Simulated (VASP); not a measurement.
# SrMg (Pm-3m) in VASP: a series of runs

The runs below take SrMg through single point, with r2SCAN.

All numbers are computed with VASP 6.6.1; they aren't measurements. Logs are shortened: lines on timing, memory, paths and dates and some standing lists are left out, and cuts for length are marked.

### 1 Starting point

The structure is cubic, space group Pm-3m (No. 221). The conventional cell has a = 3.900 Å, b = 3.900 Å, c = 3.900 Å, α = 90.00°, β = 90.00°, γ = 90.00°. Around Sr (site symmetry m-3m) lie 8 Mg at 3.38 Å. Around Mg (site symmetry m-3m) lie 8 Sr at 3.38 Å.

### 2 Single point, r2SCAN

The input, POSCAR:

```
SrMg
1.0
    3.9000000000      0.0000000000      0.0000000000
    0.0000000000      3.9000000000      0.0000000000
    0.0000000000      0.0000000000      3.9000000000
Sr Mg
1 1
Direct
    0.5000000000      0.5000000000      0.5000000000
    0.0000000000      0.0000000000      0.0000000000
```

The input, INCAR.step1:

```
PREC     = Accurate       # precision mode
ENCUT    = 520            # plane-wave cutoff, eV
ISMEAR   = 0              # smearing method
SIGMA    = 0.15           # smearing width, eV
LREAL    = False          # projectors in reciprocal space
LASPH    = True           # aspherical terms in the spheres
NELM     = 80             # most SCF steps
NBANDS   = 13             # bands
GGA      = PE             # functional
ALGO     = Normal         # electronic algorithm
EDIFF    = 1E-4           # SCF threshold, eV
LWAVE    = True           # write WAVECAR
LCHARG   = False          # write CHGCAR
```

The input, INCAR.step2:

```
PREC     = Accurate       # precision mode
ENCUT    = 520            # plane-wave cutoff, eV
EDIFF    = 1E-6           # SCF threshold, eV
ISMEAR   = 0              # smearing method
SIGMA    = 0.15           # smearing width, eV
LREAL    = False          # projectors in reciprocal space
LASPH    = True           # aspherical terms in the spheres
NELM     = 80             # most SCF steps
ALGO     = Normal         # electronic algorithm
ISIF     = 2              # what is computed and relaxed
LWAVE    = False          # write WAVECAR
LCHARG   = False          # write CHGCAR
METAGGA  = R2SCAN         # meta-GGA
LMIXTAU  = True         
NBANDS   = 13             # bands
ISTART   = 1
```

The input, KPOINTS:

```
regular mesh
0
Gamma
  12 12 12
```

Potentials or basis: VASP PAW PBE potentials, release 64 (Sr_sv, Mg).

Launch:

```console
$ cat potpaw_PBE.64/Sr_sv/POTCAR potpaw_PBE.64/Mg/POTCAR > POTCAR
$ cp INCAR.step1 INCAR
$ mpirun -np 1 vasp_std > vasp.out
$ cp INCAR.step2 INCAR
$ mpirun -np 1 vasp_std > vasp.out
```

OUTCAR:

```text
PREC = Accurate
   ENCUT = 520
   EDIFF = 1E-6
   ISMEAR = 0
   LREAL = False
   LASPH = True
   NELM = 80
   ISIF = 2
   METAGGA = R2SCAN
   ISTART = 1

 ion  position               nearest neighbor table
   1  0.500  0.500  0.500-   2 3.38   2 3.38   2 3.38   2 3.38   2 3.38   2 3.38   2 3.38   2 3.38

   2  0.000  0.000  0.000-   1 3.38   1 3.38   1 3.38   1 3.38   1 3.38   1 3.38   1 3.38   1 3.38

  LATTYP: Found a simple cubic cell.
 ALAT       =     3.9000000000

  Lattice vectors:

 A1 = (   3.9000000000,   0.0000000000,   0.0000000000)
 A2 = (   0.0000000000,   3.9000000000,   0.0000000000)
 A3 = (   0.0000000000,   0.0000000000,   3.9000000000)

Analysis of symmetry for initial positions (statically):
=====================================================================
 Subroutine PRICEL returns:
 Original cell was already a primitive cell.

 Routine SETGRP: Setting up the symmetry group for a
 simple cubic supercell.

 Subroutine GETGRP returns: Found 48 space group operations
 (whereof 48 operations were pure point group operations)
 out of a pool of 48 trial point group operations.

The static configuration has the point symmetry O_h .

Analysis of symmetry for dynamics (positions and initial velocities):
=====================================================================
 Subroutine PRICEL returns:
 Original cell was already a primitive cell.

 Routine SETGRP: Setting up the symmetry group for a
 simple cubic supercell.

 Subroutine GETGRP returns: Found 48 space group operations
 (whereof 48 operations were pure point group operations)
 out of a pool of 48 trial point group operations.

The dynamic configuration has the point symmetry O_h .

 Subroutine INISYM returns: Found 48 space group operations
 (whereof 48 operations are pure point group operations),
 and found     1 'primitive' translations

----------------------------------------------------------------------------------------

                                     Primitive cell

  volume of cell :      59.3190

  direct lattice vectors                    reciprocal lattice vectors
     3.900000000  0.000000000  0.000000000     0.256410256  0.000000000  0.000000000
     0.000000000  3.900000000  0.000000000     0.000000000  0.256410256  0.000000000
     0.000000000  0.000000000  3.900000000     0.000000000  0.000000000  0.256410256

  length of vectors
     3.900000000  3.900000000  3.900000000     0.256410256  0.256410256  0.256410256

[... 86 lines left out ...]
   ISIF   =      2    stress and relaxation
   ISYM   =      2    0-nonsym 1-usesym 2-fastsym
   POTIM  = 0.5000    time-step for ionic-motion
   TEBEG  =    0.0;   TEEND  =   0.0 temperature during run
   PSTRESS=    0.0 pullay stress
   NELECT =      12.0000    total number of electrons
   NUPDOWN=      -1.0000    fix difference up-down
   EMIN   =  10.00;   EMAX   =-10.00  energy-range for DOS
   EFERMI =   0.00;   METHOD = LEGACY
   ISMEAR =     0;   SIGMA  =   0.15  broadening in eV -4-tet -1-fermi 0-gaus
   EFERMI_NEDOS =   21; number of points for ismear=-14 and -15
   IALGO  =     38    algorithm
   IMIX   =      4    mixing-type and parameters
     AMIX     =   0.40;   BMIX     =  1.00
     AMIX_MAG =   1.60;   BMIX_MAG =  1.00
  volume/ion in A,a.u.               =      29.66       200.15
  Fermi-wavevector in a.u.,A,eV,Ry     =   0.961031  1.816085 12.566071  0.923580
  Thomas-Fermi vector in A             =   2.090367
   LORBIT       =      0    0 simple, 1 ext, 2 COOP (PROOUT), +10 PAW based schemes
   METAGGA = R2SCAN    functional components
   LHFCALC =     F    Hartree Fock is set to
   AEXX    =    0.0000 exact exchange contribution
   IVDW    =     0    specifies the selected vdW correction
   LEPSILON=     F    determine dielectric tensor
   LRPA    =     F    only Hartree local field effects (RPA)
 non-spin polarized calculation
 Gauss-broadening in eV      SIGMA  =   0.15
  energy-cutoff  :      520.00
  volume of cell :       59.32
 maximum number of plane-waves:      1628
 NGX is ok and might be reduce to    30
   NGX = 15   NGY = 15   NGZ = 15

 number of electron      12.0000000 magnetization

 Free energy of the ion-electron system (eV)
  ---------------------------------------------------
  ext. energy  EPLUGINS =         0.00000000
  ---------------------------------------------------
  free energy    TOTEN  =       -19.09723765 eV

  energy without entropy =      -19.08099734  energy(sigma->0) =      -19.08911750

 E-fermi :   2.7757     XC(G=0):  -9.1391

 val. band max:        2.7521158551   @ k =   0.2500   0.0833   0.0833
 cond. band min:       2.8180816863   @ k =   0.5000   0.5000   0.0833
 fundamental gap:      0.0659658313
 Fermi energy:         2.7757212155

 k-point     1 :       0.0000    0.0000    0.0000
  band No.  band energies     occupation
      1     -34.1342      2.00000
      2     -15.4708      2.00000
      3     -15.4708      2.00000
      4     -15.4708      2.00000
      5      -2.7269      2.00000
      6       3.6304      0.00000
      7       3.6304      0.00000
      8       7.5116      0.00000
      9       7.5116      0.00000
     10       7.5116      0.00000
     11       8.3848      0.00000
     12       8.3848      0.00000
     13       8.3848      0.00000
[... 354 lines left out ...]
  band No.  band energies     occupation
      1     -34.1044      2.00000
      2     -15.7168      2.00000
      3     -15.6567      2.00000
      4     -15.4228      2.00000
      5       0.0169      2.00000
      6       1.9332      2.00000
      7       3.1820      0.00013
      8       4.7312      0.00000
      9       6.1348      0.00000
     10       6.7516      0.00000
     11       9.3053      0.00000
     12       9.6433      0.00000
     13      10.9686      0.00000

 [... further k-points ...]
[... 5 lines left out ...]
  --------------------------------------------------------------------------------------
  -------------------------------------------------------------------------------------
  Total        2.4567166      2.4567166      2.4567166      0.0000000      0.0000000     -0.0000000
  in kB       66.3547200     66.3547200     66.3547200      0.0000000      0.0000000     -0.0000000
  external PRESSURE =      66.3547200 kB  Pullay stress =       0.0000000 kB

 VOLUME and BASIS-vectors are now :
 -----------------------------------------------------------------------------
  energy-cutoff  :      520.00
  volume of cell :       59.32
      direct lattice vectors                 reciprocal lattice vectors
     3.900000000  0.000000000  0.000000000     0.256410256  0.000000000  0.000000000
     0.000000000  3.900000000  0.000000000     0.000000000  0.256410256  0.000000000
     0.000000000  0.000000000  3.900000000     0.000000000  0.000000000  0.256410256

 POSITION                                       TOTAL-FORCE (eV/Angst)
 -----------------------------------------------------------------------------------
      1.95000      1.95000      1.95000         0.000000      0.000000      0.000000
      0.00000      0.00000      0.00000         0.000000      0.000000      0.000000
 -----------------------------------------------------------------------------------
    total drift:                                0.000000      0.000000      0.000000

  FREE ENERGIE OF THE ION-ELECTRON SYSTEM (eV)
  ---------------------------------------------------
  free  energy   TOTEN  =       -19.0972376525 eV

  energy  without entropy=      -19.0809973390  energy(sigma->0) =      -19.08911750
```

OUTCAR.step1:

```text
PREC = Accurate
   ENCUT = 520
   ISMEAR = 0
   LREAL = False
   LASPH = True
[... 608 lines left out ...]
      1.95000      1.95000      1.95000         0.000000      0.000000      0.000000
      0.00000      0.00000      0.00000         0.000000      0.000000      0.000000
 -----------------------------------------------------------------------------------
    total drift:                                0.000000      0.000000      0.000000

  FREE ENERGIE OF THE ION-ELECTRON SYSTEM (eV)
  ---------------------------------------------------
  free  energy   TOTEN  =        -3.0326763649 eV

  energy  without entropy=       -3.0157081914  energy(sigma->0) =       -3.02419228
```

OSZICAR.step1:

```text
N       E                     dE             d eps       ncg     rms          rms(c)
DAV:   1     0.461109469874E+02    0.46111E+02   -0.56340E+03  2224   0.770E+02
DAV:   2    -0.370245870468E+00   -0.46481E+02   -0.45255E+02  2848   0.164E+02
DAV:   3    -0.294393060419E+01   -0.25737E+01   -0.25573E+01  3534   0.302E+01
DAV:   4    -0.305477205450E+01   -0.11084E+00   -0.11079E+00  2819   0.425E+00
DAV:   5    -0.305711791706E+01   -0.23459E-02   -0.23458E-02  3135   0.552E-01    0.180E+01
DAV:   6    -0.304039355522E+01    0.16724E-01   -0.16025E-02  2489   0.103E+00    0.102E+01
DAV:   7    -0.303286248380E+01    0.75311E-02   -0.25257E-02  2519   0.130E+00    0.377E-01
DAV:   8    -0.303265500348E+01    0.20748E-03   -0.19972E-03  3448   0.255E-01    0.846E-02
DAV:   9    -0.303267636495E+01   -0.21361E-04   -0.23819E-05  1727   0.377E-02
   1 F= -.30326764E+01 E0= -.30241923E+01  d E =-.169682E-01
```

Run time: 2.2 min. Hardware: 1 thread of AMD EPYC 7R43 (Zen 3), shared host; peak memory 0.19 GiB.

Results:

- Free energy: -19.0972 eV
- Pressure: 6.6 GPa
- Band gap on the k mesh: none (metal or under the smearing width)

Caveat: the PAW data sets were made with another functional, which shifts forces and pressure a little.

### 3 Single point, r2SCAN

POSCAR is that of step 2.

The input, INCAR.step1:

```
SYSTEM = SrMg
PREC = Accurate
ENCUT = 520
ISMEAR = 0
SIGMA = 0.15
LREAL = .FALSE.
LASPH = .TRUE.
NELM = 60
NBANDS = 13
GGA = PE
ALGO = Normal
EDIFF = 1E-4
LWAVE = .TRUE.
LCHARG = .FALSE.
```

The input, INCAR.step2:

```
SYSTEM = SrMg
PREC = Accurate
ENCUT = 520
EDIFF = 1E-6
ISMEAR = 0
SIGMA = 0.15
LREAL = .FALSE.
LASPH = .TRUE.
NELM = 60
ALGO = Normal
ISIF = 2
LWAVE = .FALSE.
LCHARG = .FALSE.
METAGGA = R2SCAN
LMIXTAU = .TRUE.
NBANDS = 13
ISTART = 1
```

The input, KPOINTS:

```
regular mesh
0
G
  14 14 14
  0 0 0
```

Potentials or basis: VASP PAW PBE potentials, release 64 (Sr_sv, Mg).

Launch:

```console
$ cat potpaw_PBE.64/Sr_sv/POTCAR potpaw_PBE.64/Mg/POTCAR > POTCAR
$ cp INCAR.step1 INCAR
$ mpirun -np 1 vasp_std > vasp.out
$ cp INCAR.step2 INCAR
$ mpirun -np 1 vasp_std > vasp.out
```

OUTCAR:

```text
SYSTEM = SrMg
   PREC = Accurate
   ENCUT = 520
   EDIFF = 1E-6
   ISMEAR = 0
   LREAL = .FALSE.
   LASPH = .TRUE.
   NELM = 60
   ISIF = 2
   METAGGA = R2SCAN
   ISTART = 1

 ion  position               nearest neighbor table
   1  0.500  0.500  0.500-   2 3.38   2 3.38   2 3.38   2 3.38   2 3.38   2 3.38   2 3.38   2 3.38

   2  0.000  0.000  0.000-   1 3.38   1 3.38   1 3.38   1 3.38   1 3.38   1 3.38   1 3.38   1 3.38

  LATTYP: Found a simple cubic cell.
 ALAT       =     3.9000000000

  Lattice vectors:

 A1 = (   3.9000000000,   0.0000000000,   0.0000000000)
 A2 = (   0.0000000000,   3.9000000000,   0.0000000000)
 A3 = (   0.0000000000,   0.0000000000,   3.9000000000)

Analysis of symmetry for initial positions (statically):
=====================================================================
 Subroutine PRICEL returns:
 Original cell was already a primitive cell.

 Routine SETGRP: Setting up the symmetry group for a
 simple cubic supercell.

 Subroutine GETGRP returns: Found 48 space group operations
 (whereof 48 operations were pure point group operations)
 out of a pool of 48 trial point group operations.

The static configuration has the point symmetry O_h .

Analysis of symmetry for dynamics (positions and initial velocities):
[... 169 lines left out ...]
  band No.  band energies     occupation
      1     -34.1337      2.00000
      2     -15.4701      2.00000
      3     -15.4701      2.00000
      4     -15.4701      2.00000
      5      -2.7281      2.00000
      6       3.6284      0.00000
      7       3.6284      0.00000
      8       7.5118      0.00000
      9       7.5118      0.00000
     10       7.5118      0.00000
     11       8.3863      0.00000
     12       8.3863      0.00000
     13       8.3863      0.00000
[... 354 lines left out ...]
  band No.  band energies     occupation
      1     -34.1123      2.00000
      2     -15.7000      2.00000
      3     -15.5595      2.00000
      4     -15.4357      2.00000
      5      -0.7431      2.00000
      6       1.9345      2.00000
      7       3.7356      0.00000
      8       5.2423      0.00000
      9       5.9290      0.00000
     10       7.3808      0.00000
     11       8.9056      0.00000
     12       9.1803      0.00000
     13      10.8684      0.00000

 [... further k-points ...]
[... 5 lines left out ...]
  --------------------------------------------------------------------------------------
  -------------------------------------------------------------------------------------
  Total        2.4717175      2.4717175      2.4717175      0.0000000      0.0000000     -0.0000000
  in kB       66.7598868     66.7598868     66.7598868      0.0000000      0.0000000     -0.0000000
  external PRESSURE =      66.7598868 kB  Pullay stress =       0.0000000 kB

 VOLUME and BASIS-vectors are now :
 -----------------------------------------------------------------------------
  energy-cutoff  :      520.00
  volume of cell :       59.32
      direct lattice vectors                 reciprocal lattice vectors
     3.900000000  0.000000000  0.000000000     0.256410256  0.000000000  0.000000000
     0.000000000  3.900000000  0.000000000     0.000000000  0.256410256  0.000000000
     0.000000000  0.000000000  3.900000000     0.000000000  0.000000000  0.256410256

 POSITION                                       TOTAL-FORCE (eV/Angst)
 -----------------------------------------------------------------------------------
      1.95000      1.95000      1.95000         0.000000      0.000000      0.000000
      0.00000      0.00000      0.00000         0.000000      0.000000      0.000000
 -----------------------------------------------------------------------------------
    total drift:                                0.000000      0.000000      0.000000

  FREE ENERGIE OF THE ION-ELECTRON SYSTEM (eV)
  ---------------------------------------------------
  free  energy   TOTEN  =       -19.0978406969 eV

  energy  without entropy=      -19.0831518565  energy(sigma->0) =      -19.09049628
```

OSZICAR.step1:

```text
N       E                     dE             d eps       ncg     rms          rms(c)
DAV:   1     0.463253522921E+02    0.46325E+02   -0.56655E+03  3184   0.775E+02
DAV:   2    -0.240155420447E+00   -0.46566E+02   -0.45105E+02  4025   0.164E+02
DAV:   3    -0.297711271775E+01   -0.27370E+01   -0.27196E+01  5224   0.305E+01
DAV:   4    -0.305639682008E+01   -0.79284E-01   -0.79260E-01  3934   0.401E+00
DAV:   5    -0.305866173691E+01   -0.22649E-02   -0.22649E-02  4585   0.511E-01    0.180E+01
DAV:   6    -0.304200375440E+01    0.16658E-01   -0.15843E-02  3608   0.102E+00    0.102E+01
DAV:   7    -0.303444846584E+01    0.75553E-02   -0.24997E-02  3600   0.129E+00    0.375E-01
DAV:   8    -0.303424154310E+01    0.20692E-03   -0.19534E-03  4847   0.253E-01    0.840E-02
DAV:   9    -0.303426259118E+01   -0.21048E-04   -0.23415E-05  2570   0.375E-02
   1 F= -.30342626E+01 E0= -.30272372E+01  d E =-.140509E-01
```

Run time: 3.2 min. Hardware: 1 thread of AMD EPYC 7R43 (Zen 3), shared host; peak memory 0.22 GiB.

Results:

| Item | Value |
| --- | --- |
| Free energy | -19.0978 eV |
| Pressure | 6.7 GPa |
| Band gap on the k mesh | none (metal or under the smearing width) |

Levels at points of the mesh, in eV from the Fermi level:
```csv
k point,band 2,band 3,band 4,band 5,band 6,band 7,band 8,band 9,band 10,band 11
"(0.00, 0.00, 0.00)",-18.23,-18.23,-18.23,-5.49,0.86,0.86,4.75,4.75,4.75,5.62
"(0.50, 0.00, 0.00)",-18.54,-18.21,-18.21,-2.79,-2.49,2.05,2.67,2.67,5.54,6.08
"(0.50, 0.50, 0.00)",-18.49,-18.49,-18.18,-2.47,0.13,0.13,0.69,3.64,3.64,7.27
"(0.50, 0.50, 0.50)",-18.44,-18.44,-18.44,-0.86,-0.86,-0.86,1.52,4.18,4.18,4.18
```

Caveat: the PAW data sets were made with another functional, which shifts forces and pressure a little.
